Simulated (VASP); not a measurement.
# SnO2 (Cassiterite): the band gap up a ladder of functionals, part 2 of 2

Aim: compute the gap of SnO2 (Cassiterite) from the cheapest level upwards and hold each value against experiment. LASPH is on for some levels and off for others; the table marks which. The start is a cell from a database of measured crystal structures.

VASP 6.6.1, plane waves and PAW; the level of theory is named at each step.

So far, least gap on mesh and path (eV): step 2 (bands, level LDA, k 3×3×4) 1.17; step 4 (bands, level r2SCAN, k 3×3×4) 1.98; step 5 (bands, level TB-mBJ, k 3×3×4) 3.18; step 6 (bands, level BLYP, k 3×3×4) 1.35; step 7 (bands, level SCAN, k 3×3×4) 1.87.

### Step 9. Bands with HSE06, k 3×3×4

This step: HSE06; plane waves and PAW (Sn_d, O) (VASP 6.6.1).

HSE06 mixes in a quarter of exact exchange at short range, at far higher cost; in semiconductors this cures much of the gap error, while metals seldom gain.

File INCAR:

```
SYSTEM = SnO2
PREC = Accurate
ENCUT = 520
EDIFF = 1E-06
NELM = 100
ISMEAR = 0
SIGMA = 0.02
LREAL = .FALSE.
ALGO = Normal
LHFCALC = .TRUE.
AEXX = 0.25
GGA = PE
HFSCREEN = 0.2
LASPH = .TRUE.
NBANDS = 32
PRECFOCK = Fast
LORBIT = 11
LWAVE = .FALSE.
LCHARG = .FALSE.
KPAR = 4
```

File POSCAR:

```
SnO2
1.0
    4.7380000000      0.0000000000      0.0000000000
    0.0000000000      4.7380000000      0.0000000000
    0.0000000000      0.0000000000      3.1865000000
Sn O
2 4
Direct
    0.0000000000      0.0000000000      0.0000000000
    0.5000000000      0.5000000000      0.5000000000
    0.3071000000      0.3071000000      0.0000000000
    0.1929000000      0.8071000000      0.5000000000
    0.6929000000      0.6929000000      0.0000000000
    0.8071000000      0.1929000000      0.5000000000
```

File KPOINTS:

```
Automatic mesh
0
Gamma
3 3 4
0 0 0
```

File KPOINTS_OPT:

```
Line mode
6
Line-mode
Reciprocal
  0.00000000   0.00000000   0.00000000 GAMMA
  0.00000000   0.50000000   0.00000000 X

  0.00000000   0.50000000   0.00000000 X
  0.50000000   0.50000000   0.00000000 M

  0.50000000   0.50000000   0.00000000 M
  0.00000000   0.00000000   0.00000000 GAMMA

  0.00000000   0.00000000   0.00000000 GAMMA
  0.00000000   0.00000000   0.50000000 Z

  0.00000000   0.00000000   0.50000000 Z
  0.00000000   0.50000000   0.50000000 R

  0.00000000   0.50000000   0.50000000 R
  0.50000000   0.50000000   0.50000000 A

  0.50000000   0.50000000   0.50000000 A
  0.00000000   0.00000000   0.50000000 Z

  0.00000000   0.50000000   0.00000000 X
  0.00000000   0.50000000   0.50000000 R

  0.50000000   0.50000000   0.00000000 M
  0.50000000   0.50000000   0.50000000 A
```

The projector-augmented-wave data sets are Sn_d and O (PBE family, release 64).

The run starts from files that an earlier step left in the folder.

On the command line:

```sh
> mpirun -np 8 vasp_std
```

Wall time 10 min (8 MPI ranks of AMD EPYC 9R45, shared host); peak memory 2.4 GiB.

The k-mesh is coarse for exact exchange; levels may shift by about 0.1 eV on a finer one.

The electronic bands at the labelled points (eV, zero at the valence-band top; v1 is the highest filled band, c1 the lowest empty one):

```tsv
point	v4	v3	v2	v1	c1	c2	c3	c4
Γ	-1.03	-0.72	-0.72	0.00	3.06	8.21	8.26	8.26
0.40 of the way	-1.02	-0.99	-0.69	-0.20	3.94	7.86	8.42	8.63
X	-0.98	-0.98	-0.60	-0.60	6.37	6.37	9.04	9.04
0.60 of the way	-1.07	-1.07	-0.85	-0.85	6.68	6.68	9.35	9.35
M	-1.12	-1.12	-0.98	-0.98	6.84	6.84	9.50	9.50
0.60 of the way	-1.06	-0.97	-0.78	-0.35	4.59	7.63	8.75	8.80
Γ	-1.03	-0.72	-0.72	0.00	3.06	8.21	8.26	8.26
0.60 of the way	-2.63	-0.91	-0.91	-0.75	6.42	9.25	10.81	11.17
Z	-1.77	-1.77	-1.36	-1.36	8.41	8.41	11.87	11.87
0.60 of the way	-1.37	-1.37	-0.92	-0.92	8.56	8.56	10.66	10.66
R	-1.16	-1.16	-0.50	-0.50	8.70	8.70	10.10	10.10
0.60 of the way	-1.04	-1.04	-0.99	-0.99	7.35	7.35	10.85	10.85
A	-0.97	-0.97	-0.91	-0.91	6.92	6.92	10.87	10.87
0.40 of the way	-1.21	-1.20	-1.06	-0.72	7.54	7.92	10.29	11.64
Z	-1.77	-1.77	-1.36	-1.36	8.41	8.41	11.87	11.87
jump to X	-0.98	-0.98	-0.60	-0.60	6.37	6.37	9.04	9.04
0.40 of the way	-1.20	-1.20	-0.79	-0.79	7.31	7.31	10.42	10.42
R	-1.16	-1.16	-0.50	-0.50	8.70	8.70	10.10	10.10
jump to M	-1.12	-1.12	-0.98	-0.98	6.84	6.84	9.50	9.50
0.60 of the way	-0.93	-0.93	-0.78	-0.78	7.19	7.19	11.05	11.05
A	-0.97	-0.97	-0.91	-0.91	6.92	6.92	10.87	10.87
```

Of the projections kept (Sn, O), the largest for each band there; the rest of the weight can lie on other orbitals:

```tsv
point	v4	v3	v2	v1	c1	c2	c3	c4
Γ	O 0.84	O 0.99	O 0.99	O 1.00	Sn 0.66	Sn 0.70	Sn 0.80	Sn 0.80
X	O 0.86	O 0.86	O 0.97	O 0.97	Sn 0.53	Sn 0.53	Sn 0.76	Sn 0.76
M	O 0.84	O 0.84	O 0.96	O 0.96	Sn 0.58	Sn 0.58	Sn 0.58	Sn 0.58
Γ	O 0.84	O 0.99	O 0.99	O 1.00	Sn 0.66	Sn 0.70	Sn 0.80	Sn 0.80
Z	O 0.97	O 0.97	O 0.94	O 0.94	Sn 0.54	Sn 0.54	O 0.56	O 0.56
R	O 1.00	O 1.00	O 0.86	O 0.86	Sn 0.54	Sn 0.54	Sn 0.71	Sn 0.71
```

The gap is 3.06 eV, direct at Γ. Against LDA that is +1.89 eV; this run took 25 times the core time, on fewer points of the path.

### Step 10. Bands with B3LYP, k 3×3×4

This step: B3LYP; plane waves and PAW (Sn_d, O) (VASP 6.6.1).

B3LYP, with a fifth of exact exchange, was fitted to molecules.

Changes to INCAR since step 9:

```diff
@@ -10,5 +10,7 @@
 LHFCALC = .TRUE.
-AEXX = 0.25
-GGA = PE
-HFSCREEN = 0.2
+AEXX = 0.2
+GGA = B3
+AGGAX = 0.72
+AGGAC = 0.81
+ALDAC = 0.19
 LASPH = .TRUE.
@@ -16,2 +18,3 @@
 PRECFOCK = Fast
+HFRCUT = -1
 LORBIT = 11
```

POSCAR is that of step 9.

KPOINTS is that of step 9.

KPOINTS_OPT is that of step 9.

On the command line:

```sh
> mpirun -np 8 vasp_std
```

The job ended after 9.8 min (8 MPI ranks; peak memory 1.6 GiB).

The k-mesh is coarse for unscreened exact exchange, which converges slowly with it.

The electronic bands at the labelled points (eV, zero at the valence-band top; v1 is the highest filled band, c1 the lowest empty one):

```tsv
point	v4	v3	v2	v1	c1	c2	c3	c4
Γ	-1.04	-0.71	-0.71	0.00	3.34	8.44	8.61	8.61
0.40 of the way	-1.03	-1.01	-0.69	-0.19	4.21	8.11	8.77	8.95
X	-0.99	-0.99	-0.60	-0.60	6.62	6.62	9.36	9.36
0.60 of the way	-1.08	-1.08	-0.83	-0.83	6.90	6.90	9.66	9.66
M	-1.12	-1.12	-0.96	-0.96	7.05	7.05	9.80	9.80
0.60 of the way	-1.07	-0.99	-0.77	-0.34	4.85	7.87	9.06	9.14
Γ	-1.04	-0.71	-0.71	0.00	3.34	8.44	8.61	8.61
0.60 of the way	-2.58	-0.90	-0.90	-0.74	6.65	9.38	11.17	11.46
Z	-1.73	-1.73	-1.32	-1.32	8.56	8.56	12.23	12.23
0.60 of the way	-1.34	-1.34	-0.92	-0.92	8.71	8.71	10.99	10.99
R	-1.14	-1.14	-0.51	-0.51	8.84	8.84	10.45	10.45
0.60 of the way	-1.02	-1.02	-0.98	-0.98	7.58	7.58	11.16	11.16
A	-0.95	-0.95	-0.89	-0.89	7.15	7.15	11.20	11.20
0.40 of the way	-1.18	-1.18	-1.03	-0.73	7.75	8.13	10.59	11.95
Z	-1.73	-1.73	-1.32	-1.32	8.56	8.56	12.23	12.23
jump to X	-0.99	-0.99	-0.60	-0.60	6.62	6.62	9.36	9.36
0.40 of the way	-1.21	-1.21	-0.78	-0.78	7.51	7.51	10.69	10.69
R	-1.14	-1.14	-0.51	-0.51	8.84	8.84	10.45	10.45
jump to M	-1.12	-1.12	-0.96	-0.96	7.05	7.05	9.80	9.80
0.60 of the way	-0.91	-0.91	-0.78	-0.78	7.40	7.40	11.36	11.36
A	-0.95	-0.95	-0.89	-0.89	7.15	7.15	11.20	11.20
```

Of the projections kept (Sn, O), the largest for each band there; the rest of the weight can lie on other orbitals:

```tsv
point	v4	v3	v2	v1	c1	c2	c3	c4
Γ	O 0.85	O 0.99	O 0.99	O 1.00	Sn 0.66	Sn 0.67	Sn 0.80	Sn 0.80
X	O 0.87	O 0.87	O 0.97	O 0.97	Sn 0.53	Sn 0.53	Sn 0.76	Sn 0.76
M	O 0.85	O 0.85	O 0.96	O 0.96	Sn 0.57	Sn 0.57	Sn 0.58	Sn 0.58
Γ	O 0.85	O 0.99	O 0.99	O 1.00	Sn 0.66	Sn 0.67	Sn 0.80	Sn 0.80
Z	O 0.97	O 0.97	O 0.94	O 0.94	Sn 0.53	Sn 0.53	O 0.56	O 0.56
R	O 1.00	O 1.00	O 0.87	O 0.87	Sn 0.53	Sn 0.53	Sn 0.71	Sn 0.71
```

The gap is 3.34 eV, direct at Γ. Against LDA that is +2.17 eV; this run took 23 times the core time, on fewer points of the path.

### Step 11. Bands with r2SCANh, k 3×3×4

This step: r2SCANh; plane waves and PAW (Sn_d, O) (VASP 6.6.1).

r2SCANh replaces a tenth of the r2SCAN exchange by exact exchange.

Changes to INCAR since step 10:

```diff
@@ -10,7 +10,4 @@
 LHFCALC = .TRUE.
-AEXX = 0.2
-GGA = B3
-AGGAX = 0.72
-AGGAC = 0.81
-ALDAC = 0.19
+AEXX = 0.1
+METAGGA = R2SCAN
 LASPH = .TRUE.
```

POSCAR is that of step 10.

KPOINTS is that of step 10.

KPOINTS_OPT is that of step 10.

On the command line:

```sh
> mpirun -np 8 vasp_std
```

The job ended after 10 min (8 MPI ranks; peak memory 1.7 GiB; 82 min of CPU time).

The electronic bands at the labelled points (eV, zero at the valence-band top; v1 is the highest filled band, c1 the lowest empty one):

```tsv
point	v4	v3	v2	v1	c1	c2	c3	c4
Γ	-1.13	-0.76	-0.76	0.00	2.89	7.93	8.10	8.10
0.40 of the way	-1.12	-1.10	-0.73	-0.19	3.76	7.61	8.25	8.43
X	-1.09	-1.09	-0.63	-0.63	6.14	6.14	8.84	8.84
0.60 of the way	-1.17	-1.17	-0.85	-0.85	6.43	6.43	9.15	9.15
M	-1.22	-1.22	-0.96	-0.96	6.59	6.59	9.29	9.29
0.60 of the way	-1.16	-1.08	-0.81	-0.35	4.40	7.38	8.54	8.63
Γ	-1.13	-0.76	-0.76	0.00	2.89	7.93	8.10	8.10
0.60 of the way	-2.67	-0.93	-0.93	-0.74	6.20	8.95	10.62	10.97
Z	-1.75	-1.75	-1.33	-1.33	8.15	8.15	11.65	11.65
0.60 of the way	-1.37	-1.37	-0.98	-0.98	8.30	8.30	10.50	10.50
R	-1.15	-1.15	-0.59	-0.59	8.43	8.43	9.96	9.96
0.60 of the way	-1.05	-1.05	-0.99	-0.99	7.16	7.16	10.64	10.64
A	-0.98	-0.98	-0.90	-0.90	6.74	6.74	10.65	10.65
0.40 of the way	-1.20	-1.19	-1.04	-0.83	7.33	7.72	10.08	11.44
Z	-1.75	-1.75	-1.33	-1.33	8.15	8.15	11.65	11.65
jump to X	-1.09	-1.09	-0.63	-0.63	6.14	6.14	8.84	8.84
0.40 of the way	-1.29	-1.29	-0.80	-0.80	7.06	7.06	10.19	10.19
R	-1.15	-1.15	-0.59	-0.59	8.43	8.43	9.96	9.96
jump to M	-1.22	-1.22	-0.96	-0.96	6.59	6.59	9.29	9.29
0.60 of the way	-0.92	-0.92	-0.83	-0.83	6.98	6.98	10.82	10.82
A	-0.98	-0.98	-0.90	-0.90	6.74	6.74	10.65	10.65
```

Of the projections kept (Sn, O), the largest for each band there; the rest of the weight can lie on other orbitals:

```tsv
point	v4	v3	v2	v1	c1	c2	c3	c4
Γ	O 0.84	O 0.99	O 0.99	O 1.00	Sn 0.66	Sn 0.69	Sn 0.80	Sn 0.80
X	O 0.86	O 0.86	O 0.97	O 0.97	Sn 0.53	Sn 0.53	Sn 0.76	Sn 0.76
M	O 0.84	O 0.84	O 0.96	O 0.96	Sn 0.57	Sn 0.57	Sn 0.57	Sn 0.57
Γ	O 0.84	O 0.99	O 0.99	O 1.00	Sn 0.66	Sn 0.69	Sn 0.80	Sn 0.80
Z	O 0.97	O 0.97	O 0.93	O 0.93	Sn 0.53	Sn 0.53	O 0.56	O 0.56
R	O 1.00	O 1.00	O 0.87	O 0.87	Sn 0.53	Sn 0.53	Sn 0.70	Sn 0.70
```

The gap is 2.89 eV, direct at Γ. Against LDA that is +1.72 eV; this run took 25 times the core time, on fewer points of the path.

### Step 12. Bands with PBE + SOC

This step: PBE, spin-orbit coupling; plane waves and PAW (Sn_d, O) (VASP 6.6.1).

Spin-orbit coupling needs spinors and the noncollinear program, where each band holds one electron.

File INCAR:

```
SYSTEM = SnO2
PREC = Accurate
ENCUT = 520
EDIFF = 1E-06
NELM = 100
ISMEAR = 0
SIGMA = 0.02
LREAL = .FALSE.
ALGO = Normal
GGA = PE
LNONCOLLINEAR = .TRUE.
MAGMOM = 0 0 0 0 0 0 0 0 0 0 0 0 0 0 0 0 0 0
NBANDS = 64
GGA_COMPAT = .FALSE.
LASPH = .TRUE.
LSORBIT = .TRUE.
LORBIT = 11
LWAVE = .FALSE.
LCHARG = .FALSE.
KPAR = 8
```

POSCAR is that of step 11.

File KPOINTS:

```
Automatic mesh
0
Gamma
5 5 7
0 0 0
```

Changes to KPOINTS_OPT since step 11:

```diff
@@ -1,3 +1,3 @@
 Line mode
-6
+16
 Line-mode
```

On the command line:

```sh
> mpirun -np 8 vasp_ncl
```

The job ended after 98 s (8 MPI ranks; peak memory 3.9 GiB; 13 min of CPU time).

LASPH is switched on together with spin-orbit coupling, so the change from the scalar run holds both. At this level the cell is under a pressure of 11.8 GPa, so at these settings it is away from equilibrium.

Electronic bands along the path, in eV, zero at the valence-band top; v1 is the highest filled band, c1 the lowest empty one:

```tsv
point	v4	v3	v2	v1	c1	c2	c3	c4
Γ	-0.77	-0.77	0.00	0.00	1.27	1.27	6.16	6.16
0.47 of the way	-0.75	-0.75	-0.26	-0.26	2.44	2.44	5.74	5.74
X	-0.64	-0.64	-0.64	-0.64	4.44	4.44	4.44	4.44
0.53 of the way	-0.79	-0.79	-0.79	-0.79	4.66	4.66	4.66	4.66
M	-0.90	-0.90	-0.90	-0.90	4.84	4.84	4.84	4.84
0.47 of the way	-0.84	-0.84	-0.53	-0.53	3.51	3.51	5.37	5.37
Γ	-0.77	-0.77	0.00	0.00	1.27	1.27	6.16	6.16
0.53 of the way	-0.86	-0.86	-0.57	-0.57	4.06	4.06	6.97	6.97
Z	-1.26	-1.26	-1.26	-1.26	6.23	6.23	6.23	6.23
0.47 of the way	-1.15	-1.15	-1.15	-1.15	6.31	6.31	6.33	6.33
R	-0.70	-0.70	-0.69	-0.69	6.50	6.50	6.52	6.52
0.47 of the way	-0.99	-0.99	-0.98	-0.98	5.58	5.58	5.63	5.63
A	-0.84	-0.84	-0.84	-0.84	4.92	4.92	4.92	4.92
0.47 of the way	-1.02	-1.02	-0.95	-0.95	5.63	5.63	6.12	6.12
Z	-1.26	-1.26	-1.26	-1.26	6.23	6.23	6.23	6.23
jump to X	-0.64	-0.64	-0.64	-0.64	4.44	4.44	4.44	4.44
0.47 of the way	-0.82	-0.82	-0.81	-0.81	5.48	5.48	5.49	5.49
R	-0.70	-0.70	-0.69	-0.69	6.50	6.50	6.52	6.52
jump to M	-0.90	-0.90	-0.90	-0.90	4.84	4.84	4.84	4.84
0.47 of the way	-0.87	-0.87	-0.87	-0.87	5.17	5.17	5.17	5.17
A	-0.84	-0.84	-0.84	-0.84	4.92	4.92	4.92	4.92
```

Of the projections kept (Sn, O), the largest for each band there; the rest of the weight can lie on other orbitals:

```tsv
point	v4	v3	v2	v1	c1	c2	c3	c4
Γ	O 0.99	O 0.99	O 1.00	O 1.00	Sn 0.64	Sn 0.64	Sn 0.65	Sn 0.65
X	O 0.97	O 0.97	O 0.97	O 0.97	Sn 0.50	Sn 0.50	Sn 0.50	Sn 0.50
M	O 0.96	O 0.96	O 0.96	O 0.96	Sn 0.54	Sn 0.54	Sn 0.54	Sn 0.54
Γ	O 0.99	O 0.99	O 1.00	O 1.00	Sn 0.64	Sn 0.64	Sn 0.65	Sn 0.65
Z	O 0.93	O 0.93	O 0.93	O 0.93	Sn 0.50	Sn 0.50	Sn 0.50	Sn 0.50
R	O 0.88	O 0.88	O 0.88	O 0.88	Sn 0.50	Sn 0.50	Sn 0.50	Sn 0.50
```

The gap is 1.28 eV, direct at Γ. Against PBE that is +0.02 eV, on another mesh; this run took 3.9 times the core time. The gap lies -2.32 eV from the measured 3.60 eV.

### Step 13. Bands with TB-mBJ + SOC

This step: TB-mBJ, spin-orbit coupling; plane waves and PAW (Sn_d, O) (VASP 6.6.1).

Changes to INCAR since step 12:

```diff
@@ -4,3 +4,3 @@
 EDIFF = 1E-06
-NELM = 100
+NELM = 150
 ISMEAR = 0
@@ -9,3 +9,4 @@
 ALGO = Normal
-GGA = PE
+METAGGA = MBJ
+LASPH = .TRUE.
 LNONCOLLINEAR = .TRUE.
@@ -14,3 +15,2 @@
 GGA_COMPAT = .FALSE.
-LASPH = .TRUE.
 LSORBIT = .TRUE.
```

POSCAR is that of step 12.

KPOINTS is that of step 12.

KPOINTS_OPT is that of step 12.

On the command line:

```sh
> mpirun -np 8 vasp_ncl
```

It took 3.5 min on 8 MPI ranks; peak memory 4.3 GiB.

The electronic bands at the labelled points (eV, zero at the valence-band top; v1 is the highest filled band, c1 the lowest empty one):

```tsv
point	v4	v3	v2	v1	c1	c2	c3	c4
Γ	-0.77	-0.77	0.00	0.00	3.18	3.18	8.20	8.20
0.47 of the way	-0.73	-0.73	-0.21	-0.21	4.12	4.12	7.69	7.69
X	-0.57	-0.57	-0.57	-0.57	6.16	6.16	6.16	6.16
0.53 of the way	-0.71	-0.71	-0.71	-0.71	6.42	6.42	6.42	6.42
M	-0.81	-0.81	-0.81	-0.81	6.63	6.63	6.63	6.63
0.47 of the way	-0.80	-0.80	-0.45	-0.45	5.17	5.17	7.27	7.27
Γ	-0.77	-0.77	0.00	0.00	3.18	3.18	8.20	8.20
0.53 of the way	-0.79	-0.79	-0.49	-0.49	5.68	5.68	8.83	8.83
Z	-1.12	-1.12	-1.12	-1.12	7.98	7.98	7.98	7.98
0.47 of the way	-0.99	-0.99	-0.99	-0.99	8.09	8.09	8.11	8.11
R	-0.49	-0.49	-0.49	-0.49	8.31	8.31	8.32	8.32
0.47 of the way	-0.80	-0.80	-0.79	-0.79	7.45	7.45	7.49	7.49
A	-0.80	-0.80	-0.80	-0.80	6.80	6.80	6.80	6.80
0.47 of the way	-0.95	-0.95	-0.68	-0.68	7.44	7.44	7.97	7.97
Z	-1.12	-1.12	-1.12	-1.12	7.98	7.98	7.98	7.98
jump to X	-0.57	-0.57	-0.57	-0.57	6.16	6.16	6.16	6.16
0.47 of the way	-0.73	-0.73	-0.73	-0.73	7.23	7.23	7.24	7.24
R	-0.49	-0.49	-0.49	-0.49	8.31	8.31	8.32	8.32
jump to M	-0.81	-0.81	-0.81	-0.81	6.63	6.63	6.63	6.63
0.47 of the way	-0.73	-0.73	-0.73	-0.73	6.96	6.96	6.96	6.96
A	-0.80	-0.80	-0.80	-0.80	6.80	6.80	6.80	6.80
```

Of the projections kept (Sn, O), the largest for each band there; the rest of the weight can lie on other orbitals:

```tsv
point	v4	v3	v2	v1	c1	c2	c3	c4
Γ	O 0.99	O 0.99	O 1.00	O 1.00	Sn 0.65	Sn 0.65	Sn 0.65	Sn 0.65
X	O 0.98	O 0.98	O 0.98	O 0.98	Sn 0.52	Sn 0.52	Sn 0.52	Sn 0.52
M	O 0.96	O 0.96	O 0.96	O 0.96	Sn 0.55	Sn 0.55	Sn 0.55	Sn 0.55
Γ	O 0.99	O 0.99	O 1.00	O 1.00	Sn 0.65	Sn 0.65	Sn 0.65	Sn 0.65
Z	O 0.95	O 0.95	O 0.95	O 0.95	Sn 0.52	Sn 0.52	Sn 0.52	Sn 0.52
R	O 0.87	O 0.87	O 0.87	O 0.87	Sn 0.52	Sn 0.52	Sn 0.52	Sn 0.52
```

The gap is 3.18 eV, direct at Γ. That is the gap of TB-mBJ again, on another mesh; this run took 3.0 times the core time. The gap lies -0.42 eV from the measured 3.60 eV.

### Step 14. The ladder as a table

This step: ladder of functionals on one cell; plane waves and PAW (VASP 6.6.1).

No new run; the numbers come from the runs before.

A gap of 0 means none; cost is the wall time of each run, as given at its step, times its ranks, without the set-up around it; LASPH differs between rows, which moves results and costs too. Results by level, by row:

```tsv
level	gap (eV)	least direct gap (eV)	pressure (GPa)	cost (core minutes)	LASPH
LDA	1.173	1.173	0.44	3.33	off
PBE	1.258	1.258	11.69	3.33	off
r2SCAN	1.984	1.984	4.43	10.3	on
TB-mBJ	3.175	3.175	-	9.2	on
BLYP	1.348	1.348	17.84	3.87	off
SCAN	1.873	1.873	3.46	10.7	on
HSE06	3.058	3.058	-	81.9	on
B3LYP	3.343	3.343	-	78	on
r2SCANh	2.891	2.891	-	83.3	on
PBE + SOC	1.275	1.275	11.75	13.1	on
TB-mBJ + SOC	3.176	3.176	-	27.7	on
```

### Step 15. Results

- gap, LDA: 1.17 eV
- gap, PBE: 1.26 eV
- gap, r2SCAN: 1.98 eV
- gap, TB-mBJ: 3.18 eV
- gap, BLYP: 1.35 eV
- gap, SCAN: 1.87 eV
- gap, HSE06: 3.06 eV
- gap, B3LYP: 3.34 eV
- gap, r2SCANh: 2.89 eV
- gap, PBE + SOC: 1.28 eV
- gap, TB-mBJ + SOC: 3.18 eV

For SnO2 (Cassiterite), without spin-orbit coupling, the functional decides between a gap of 1.17 eV (LDA) and 3.34 eV (B3LYP), while across these levels the cost spans a factor of 25. No level that was run with spin-orbit coupling brings the gap within 0.25 eV of experiment (a bound picked here). HSE06 moves the gap by +1.80 eV from PBE, at about 25 times the core time, though on fewer points of the path. On r2SCAN the gap grows with the share of exact exchange: 1.98 eV at none, 2.89 eV at 0.10. Spin-orbit coupling changes the PBE gap by +0.02 eV (the two runs use different meshes). Adding the spin-orbit shift of PBE (+0.02 eV) to levels run without it gives estimates of 3.08 eV for HSE06, 3.36 eV for B3LYP and 2.91 eV for r2SCANh; the shift need not carry over unchanged. TB-mBJ lands +0.12 eV from HSE06 at 11 % of its cost. All levels use one geometry, and one mesh but for spin-orbit runs, kept coarse to afford the hybrids, so no gap here is fully converged. Costs come from a shared host, and the hybrids use PRECFOCK = Fast. These are single-particle gaps of a static lattice, without excitons or temperature. LASPH is on for some levels and off for others, so differences between them are not the functional's alone. The spin-orbit shifts include the switch to LASPH.

Computed beside measured:

| quantity | measured | PBE + spin-orbit | TB-mBJ + spin-orbit | HSE06 plus the spin-orbit shift of PBE | B3LYP plus the spin-orbit shift of PBE | r2SCANh plus the spin-orbit shift of PBE |
| --- | --- | --- | --- | --- | --- | --- |
| band gap (least gap) (eV) | 3.6 | 1.28 (-2.32 eV) | 3.18 (-0.42 eV) | 3.08 (-0.52 eV) | 3.36 (-0.24 eV) | 2.91 (-0.69 eV) |

Measured values from pmc:9565917 (2022).

Verdict: For the band gap, of the levels listed nearest comes B3LYP plus the spin-orbit shift of PBE (-0.24 eV, good agreement) and farthest PBE + spin-orbit (-2.32 eV, a clear miss). Local and semilocal functionals usually give gaps below the measured ones. Zero-point and thermal motion shift the measured gap. No cell relaxation is part of this session.

[Lines on the potential files, build, host, timing and source positions are cut from VASP's logs without a mark.]

[Logs are printed without paths, hosts, clocks, repeated set-up lines and the standing remarks that a program may print on its own settings, such as how far it seeks lower states.]

[Hosts, paths, dates, database ids (printed as entryN), source tags and the programs' standing remarks are cut or masked in the printed files.]

[A measured line is paired with the nearest computed mode of its activity, which favours agreement.]

[In band tables of VASP the shares of atoms and orbitals are scaled to a sum of 1 inside the atoms' spheres.]
